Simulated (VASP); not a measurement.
# Ru3W (P6_3/mmc) in VASP: single point with PBEsol

Aim: the single point of Ru3W with PBEsol.

All numbers are computed with VASP 6.6.1; they aren't measurements. Logs are shortened: lines on timing, memory, paths and dates and some standing lists are left out, and cuts for length are marked.

## 1. The cell of the first run

The structure is hexagonal, space group P6_3/mmc (No. 194). The conventional cell has a = 5.444 Å, b = 5.444 Å, c = 4.325 Å, α = 90.00°, β = 90.00°, γ = 120.00°. Ru (site symmetry mm2) has 8 Ru at 2.67 to 2.73 Å and 4 W at 2.67 to 2.72 Å within 3.5 Å. Within 3.5 Å of W (site symmetry -6m2) lie 12 Ru at 2.67 to 2.72 Å.

## 2. Single point, PBEsol

Input file INCAR:

```
PREC = Accurate
ENCUT = 520
EDIFF = 1E-7
ISMEAR = 0
SIGMA = 0.1
LREAL = False
LASPH = True
NELM = 100
ALGO = Fast
ISIF = 2
LWAVE = False
LCHARG = False
GGA = PS
NBANDS = 66
```

Input file KPOINTS:

```
Automatic mesh
0
Gamma
  9 9 8
```

Input file POSCAR:

```
Ru3W
1.0
    5.4439208897      0.0000000000      0.0000000000
   -2.7219604448      4.7145737866      0.0000000000
    0.0000000000      0.0000000000      4.3245055156
Ru W
6 2
Direct
    0.1664359870      0.3328719740      0.2500000000
    0.6671280260      0.8335640130      0.2500000000
    0.1664359870      0.8335640130      0.2500000000
    0.8335640130      0.6671280260      0.7500000000
    0.3328719740      0.1664359870      0.7500000000
    0.8335640130      0.1664359870      0.7500000000
    0.3333333333      0.6666666667      0.7500000000
    0.6666666667      0.3333333333      0.2500000000
```

Potentials or basis: VASP PAW PBE potentials, release 64 (Ru_pv, W_sv).

Launch:

```bash
$ cat potpaw_PBE.64/Ru_pv/POTCAR potpaw_PBE.64/W_sv/POTCAR > POTCAR
$ mpirun -np 1 vasp_std > vasp.out
```

OUTCAR:

```text
PREC = Accurate
   ENCUT = 520
   EDIFF = 1E-7
   ISMEAR = 0
   LREAL = False
   LASPH = True
   NELM = 100
   ISIF = 2
   GGA = PS

 ion  position               nearest neighbor table
   1  0.166  0.333  0.250-   5 2.67   5 2.67   6 2.67   6 2.67   7 2.67   7 2.67   3 2.72   2 2.72
                             8 2.72   8 2.72   3 2.73   2 2.73
   2  0.667  0.834  0.250-   6 2.67   6 2.67   4 2.67   4 2.67   7 2.67   7 2.67   1 2.72   3 2.72
                             8 2.72   8 2.72   1 2.73   3 2.73
   3  0.166  0.834  0.250-   5 2.67   5 2.67   4 2.67   4 2.67   7 2.67   7 2.67   1 2.72   2 2.72
                             8 2.72   8 2.72   1 2.73   2 2.73
   4  0.834  0.667  0.750-   2 2.67   2 2.67   3 2.67   3 2.67   8 2.67   8 2.67   6 2.72   5 2.72
                             7 2.72   7 2.72   6 2.73   5 2.73
   5  0.333  0.166  0.750-   3 2.67   3 2.67   1 2.67   1 2.67   8 2.67   8 2.67   4 2.72   6 2.72
                             7 2.72   7 2.72   4 2.73   6 2.73
   6  0.834  0.166  0.750-   2 2.67   2 2.67   1 2.67   1 2.67   8 2.67   8 2.67   4 2.72   5 2.72
                             7 2.72   7 2.72   4 2.73   5 2.73
   7  0.333  0.667  0.750-   3 2.67   3 2.67   1 2.67   1 2.67   2 2.67   2 2.67   5 2.72   4 2.72
                             6 2.72   6 2.72   5 2.72   4 2.72
   8  0.667  0.333  0.250-   6 2.67   6 2.67   4 2.67   4 2.67   5 2.67   5 2.67   2 2.72   1 2.72
                             3 2.72   3 2.72   2 2.72   1 2.72

  LATTYP: Found a hexagonal cell.
 ALAT       =     5.4439208897
 C/A-ratio  =     0.7943733209

  Lattice vectors:

 A1 = (   5.4439208897,   0.0000000000,   0.0000000000)
 A2 = (  -2.7219604448,   4.7145737866,   0.0000000000)
 A3 = (   0.0000000000,   0.0000000000,   4.3245055156)

Analysis of symmetry for initial positions (statically):
=====================================================================
 Subroutine PRICEL returns:
 Original cell was already a primitive cell.

 Routine SETGRP: Setting up the symmetry group for a
 hexagonal supercell.

 Subroutine GETGRP returns: Found 24 space group operations
 (whereof 12 operations were pure point group operations)
 out of a pool of 24 trial point group operations.

The static configuration has the point symmetry D_3d.
 The point group associated with its full space group is D_6h.

Analysis of symmetry for dynamics (positions and initial velocities):
=====================================================================
 Subroutine PRICEL returns:
 Original cell was already a primitive cell.

 Routine SETGRP: Setting up the symmetry group for a
 hexagonal supercell.

 Subroutine GETGRP returns: Found 24 space group operations
 (whereof 12 operations were pure point group operations)
 out of a pool of 24 trial point group operations.

The dynamic configuration has the point symmetry D_3d.
 The point group associated with its full space group is D_6h.

 Subroutine INISYM returns: Found 24 space group operations
 (whereof 12 operations are pure point group operations),
 and found     1 'primitive' translations

----------------------------------------------------------------------------------------

                                     Primitive cell

  volume of cell :     110.9917

  direct lattice vectors                    reciprocal lattice vectors
     5.443920890  0.000000000  0.000000000     0.183691134  0.106054125  0.000000000
    -2.721960445  4.714573787  0.000000000     0.000000000  0.212108251  0.000000000
     0.000000000  0.000000000  4.324505516     0.000000000  0.000000000  0.231240311

  length of vectors
     5.443920890  5.443920890  4.324505516     0.212108251  0.212108251  0.231240311

  position of ions in fractional coordinates (direct lattice)
     0.166435987  0.332871974  0.250000000
     0.667128026  0.833564013  0.250000000
     0.166435987  0.833564013  0.250000000
     0.833564013  0.667128026  0.750000000
     0.332871974  0.166435987  0.750000000
     0.833564013  0.166435987  0.750000000
     0.333333333  0.666666667  0.750000000
     0.666666667  0.333333333  0.250000000

  ion indices of the primitive-cell ions
   primitive index   ion index
                 1           1
                 2           2
                 3           3
                 4           4
                 5           5
                 6           6
                 7           7
                 8           8

----------------------------------------------------------------------------------------

 KPOINTS: Automatic mesh

Automatic generation of k-mesh.
 Grid dimensions read from file:
 generate k-points for:    9    9    8

 Generating k-lattice:

  Cartesian coordinates                     Fractional coordinates (reciprocal lattice)
     0.020410126  0.011783792  0.000000000     0.111111111 -0.000000000  0.000000000
     0.000000000  0.023567583  0.000000000     0.000000000  0.111111111  0.000000000
     0.000000000  0.000000000  0.028905039     0.000000000  0.000000000  0.125000000

  Length of vectors
     0.023567583  0.023567583  0.028905039

  Shift w.r.t. Gamma in fractional coordinates (k-lattice)
     0.000000000  0.000000000  0.000000000

 Subroutine IBZKPT returns following result:
 ===========================================

 Found     60 irreducible k-points:

 Following reciprocal coordinates:
            Coordinates               Weight
  0.000000  0.000000  0.000000      1.000000
  0.111111  0.000000  0.000000      6.000000
  0.222222  0.000000  0.000000      6.000000
  0.333333  0.000000  0.000000      6.000000
  0.444444  0.000000  0.000000      6.000000
  0.111111  0.111111  0.000000      6.000000
[... 16 lines left out ...]
  0.333333  0.222222  0.125000     24.000000
  0.333333  0.333333  0.125000      4.000000
 [... further k-points ...]
   k-points           NKPTS =     60   k-points in BZ     NKDIM =     60   number of bands    NBANDS=     66
   number of dos      NEDOS =    301   number of ions     NIONS =      8
   total plane-waves  NPLWV =  51200
   dimension x,y,z NGX =    40 NGY =   40 NGZ =   32
   dimension x,y,z NGXF=    80 NGYF=   80 NGZF=   64
   ions per type =               6   2
   NGX,Y,Z   is equivalent  to a cutoff of  12.22, 12.22, 12.30 a.u.
   NGXF,Y,Z  is equivalent  to a cutoff of  24.43, 24.43, 24.60 a.u.
 SYSTEM =  unknown system
   PREC   = accura    normal or accurate (medium, high low for compatibility)
   ISTART =      0    job   : 0-new  1-cont  2-samecut
   ICHARG =      2    charge: 1-file 2-atom 10-const
   ISPIN  =      1    spin polarized calculation?
   LNONCOLLINEAR =      F non collinear calculations
   LSORBIT =      F    spin-orbit coupling
   LASPH  =      T    aspherical Exc in radial PAW
   ENCUT  =  520.0 eV  38.22 Ry    6.18 a.u.  10.12 10.12  8.04*2*pi/ulx,y,z
   NELM   =    100;   NELMIN=  2; NELMDL= -5     # of ELM steps
   EDIFF  = 0.1E-06   stopping-criterion for ELM
   LREAL  =      F    real-space projection
   EDIFFG = 0.1E-05   stopping-criterion for IOM
   NSW    =      0    number of steps for IOM
   IBRION =     -1    ionic relax: 0-MD 1-quasi-New 2-CG
   NFREE  =      0    steps in history (QN), initial steepest desc. (CG)
   ISIF   =      2    stress and relaxation
   ISYM   =      2    0-nonsym 1-usesym 2-fastsym
   POTIM  = 0.5000    time-step for ionic-motion
   TEBEG  =    0.0;   TEEND  =   0.0 temperature during run
   PSTRESS=    0.0 pullay stress
   NELECT =     112.0000    total number of electrons
   NUPDOWN=      -1.0000    fix difference up-down
   EMIN   =  10.00;   EMAX   =-10.00  energy-range for DOS
   EFERMI =   0.00;   METHOD = LEGACY
   ISMEAR =     0;   SIGMA  =   0.10  broadening in eV -4-tet -1-fermi 0-gaus
   EFERMI_NEDOS =   21; number of points for ismear=-14 and -15
   IALGO  =     68    algorithm
   IMIX   =      4    mixing-type and parameters
     AMIX     =   0.40;   BMIX     =  1.00
     AMIX_MAG =   1.60;   BMIX_MAG =  1.00
  volume/ion in A,a.u.               =      13.87        93.63
  Fermi-wavevector in a.u.,A,eV,Ry     =   1.642041  3.103007 36.685360  2.696298
  Thomas-Fermi vector in A             =   2.732410
   LORBIT       =      0    0 simple, 1 ext, 2 COOP (PROOUT), +10 PAW based schemes
   GGA     = PS    functional components
   LHFCALC =     F    Hartree Fock is set to
   AEXX    =    0.0000 exact exchange contribution
   IVDW    =     0    specifies the selected vdW correction
   LEPSILON=     F    determine dielectric tensor
   LRPA    =     F    only Hartree local field effects (RPA)
 non-spin polarized calculation
 RMM-DIIS sequential band-by-band and
 Gauss-broadening in eV      SIGMA  =   0.10
  energy-cutoff  :      520.00
  volume of cell :      110.99
 maximum number of plane-waves:      3016
   NGX = 21   NGY = 21   NGZ = 17

 number of electron     112.0000046 magnetization

 Free energy of the ion-electron system (eV)
  ---------------------------------------------------
  ext. energy  EPLUGINS =         0.00000000
  ---------------------------------------------------
  free energy    TOTEN  =       -89.14032949 eV

  energy without entropy =      -89.10086846  energy(sigma->0) =      -89.12059897

 E-fermi :  12.2897     XC(G=0): -14.2462

 val. band max:       12.2895425768   @ k =   0.3333   0.0000   0.3750
 cond. band min:      12.2972615620   @ k =   0.2222   0.0000   0.5000
 fundamental gap:      0.0077189852
 Fermi energy:        12.2896888320

 k-point     1 :       0.0000    0.0000    0.0000
  band No.  band energies     occupation
      1     -61.4835      2.00000
      2     -61.4825      2.00000
      3     -30.7230      2.00000
      4     -30.7125      2.00000
      5     -30.5349      2.00000
      6     -30.4894      2.00000
[... 58 lines left out ...]
     65      15.5428      0.00000
     66      15.5437      0.00000

 k-point     2 :       0.1111    0.0000    0.0000
  band No.  band energies     occupation
      1     -61.4835      2.00000
      2     -61.4825      2.00000
      3     -30.7169      2.00000
      4     -30.6968      2.00000
      5     -30.5223      2.00000
      6     -30.4835      2.00000
[... 1576 lines left out ...]
     65      14.8033      0.00000
     66      15.0278      0.00000

 [... further k-points ...]

------------------------ aborting loop because EDIFF is reached ----------------------------------------

  FORCE on cell =-STRESS in cart. coord.  units (eV):
  Direction    XX          YY          ZZ          XY          YZ          ZX
  --------------------------------------------------------------------------------------
  -------------------------------------------------------------------------------------
  Total        0.2209530      0.2209530      0.2495343      0.0000000      0.0000000      0.0000000
  in kB        3.1894794      3.1894794      3.6020527      0.0000000      0.0000000      0.0000000
  external PRESSURE =       3.3270038 kB  Pullay stress =       0.0000000 kB

 VOLUME and BASIS-vectors are now :
 -----------------------------------------------------------------------------
  energy-cutoff  :      520.00
  volume of cell :      110.99
      direct lattice vectors                 reciprocal lattice vectors
     5.443920890  0.000000000  0.000000000     0.183691134  0.106054125  0.000000000
    -2.721960445  4.714573787  0.000000000     0.000000000  0.212108251  0.000000000
     0.000000000  0.000000000  4.324505516     0.000000000  0.000000000  0.231240311

 POSITION                                       TOTAL-FORCE (eV/Angst)
 -----------------------------------------------------------------------------------
      0.00000      1.56935      1.08113        -0.000000     -0.018922      0.000000
      1.36286      3.92990      1.08113         0.016387      0.009461      0.000000
     -1.36286      3.92990      1.08113        -0.016387      0.009461     -0.000000
      2.72196      3.14522      3.24338         0.000000      0.018922     -0.000000
      1.35910      0.78467      3.24338        -0.016387     -0.009461      0.000000
      4.08482      0.78467      3.24338         0.016387     -0.009461      0.000000
     -0.00000      3.14305      3.24338        -0.000000     -0.000000      0.000000
      2.72196      1.57152      1.08113        -0.000000     -0.000000      0.000000
 -----------------------------------------------------------------------------------
    total drift:                                0.000000     -0.000000      0.000000

  FREE ENERGIE OF THE ION-ELECTRON SYSTEM (eV)
  ---------------------------------------------------
  free  energy   TOTEN  =       -89.1403294879 eV

  energy  without entropy=      -89.1008684619  energy(sigma->0) =      -89.12059897
```

It took 7.1 min on 1 thread of AMD EPYC 7R13 (Zen 3), shared host; peak memory 0.41 GiB.

What came out:

```yaml
Free_energy: -89.1403 eV
Pressure: 0.3 GPa
Largest_force: 0.019 eV/Å
Band_gap_on_the_k_mesh: zero (bands 56 and 57 overlap by 2.07 eV)
```

Forces on the atoms (eV/Å):
```
Ru   0.000 -0.019  0.000
Ru   0.016  0.009  0.000
Ru  -0.016  0.009  0.000
Ru   0.000  0.019  0.000
Ru  -0.016 -0.009  0.000
Ru   0.016 -0.009  0.000
W    0.000  0.000  0.000
W    0.000  0.000  0.000
```

Levels at points of the mesh, in eV from the Fermi level:
| k point | band 53 | band 54 | band 55 | band 56 | band 57 | band 58 | band 59 | band 60 |
| --- | --- | --- | --- | --- | --- | --- | --- | --- |
| (0.00, 0.00, 0.00) | -1.05 | -0.70 | -0.70 | -0.31 | 1.41 | 1.69 | 2.09 | 2.13 |
| (0.00, 0.00, 0.50) | 0.72 | 0.72 | 0.72 | 0.72 | 1.55 | 1.55 | 1.80 | 1.80 |

Caveat: the PAW data sets were made with another functional, which shifts forces and pressure a little; spin-orbit coupling is left out, which moves the levels of the heavy elements.
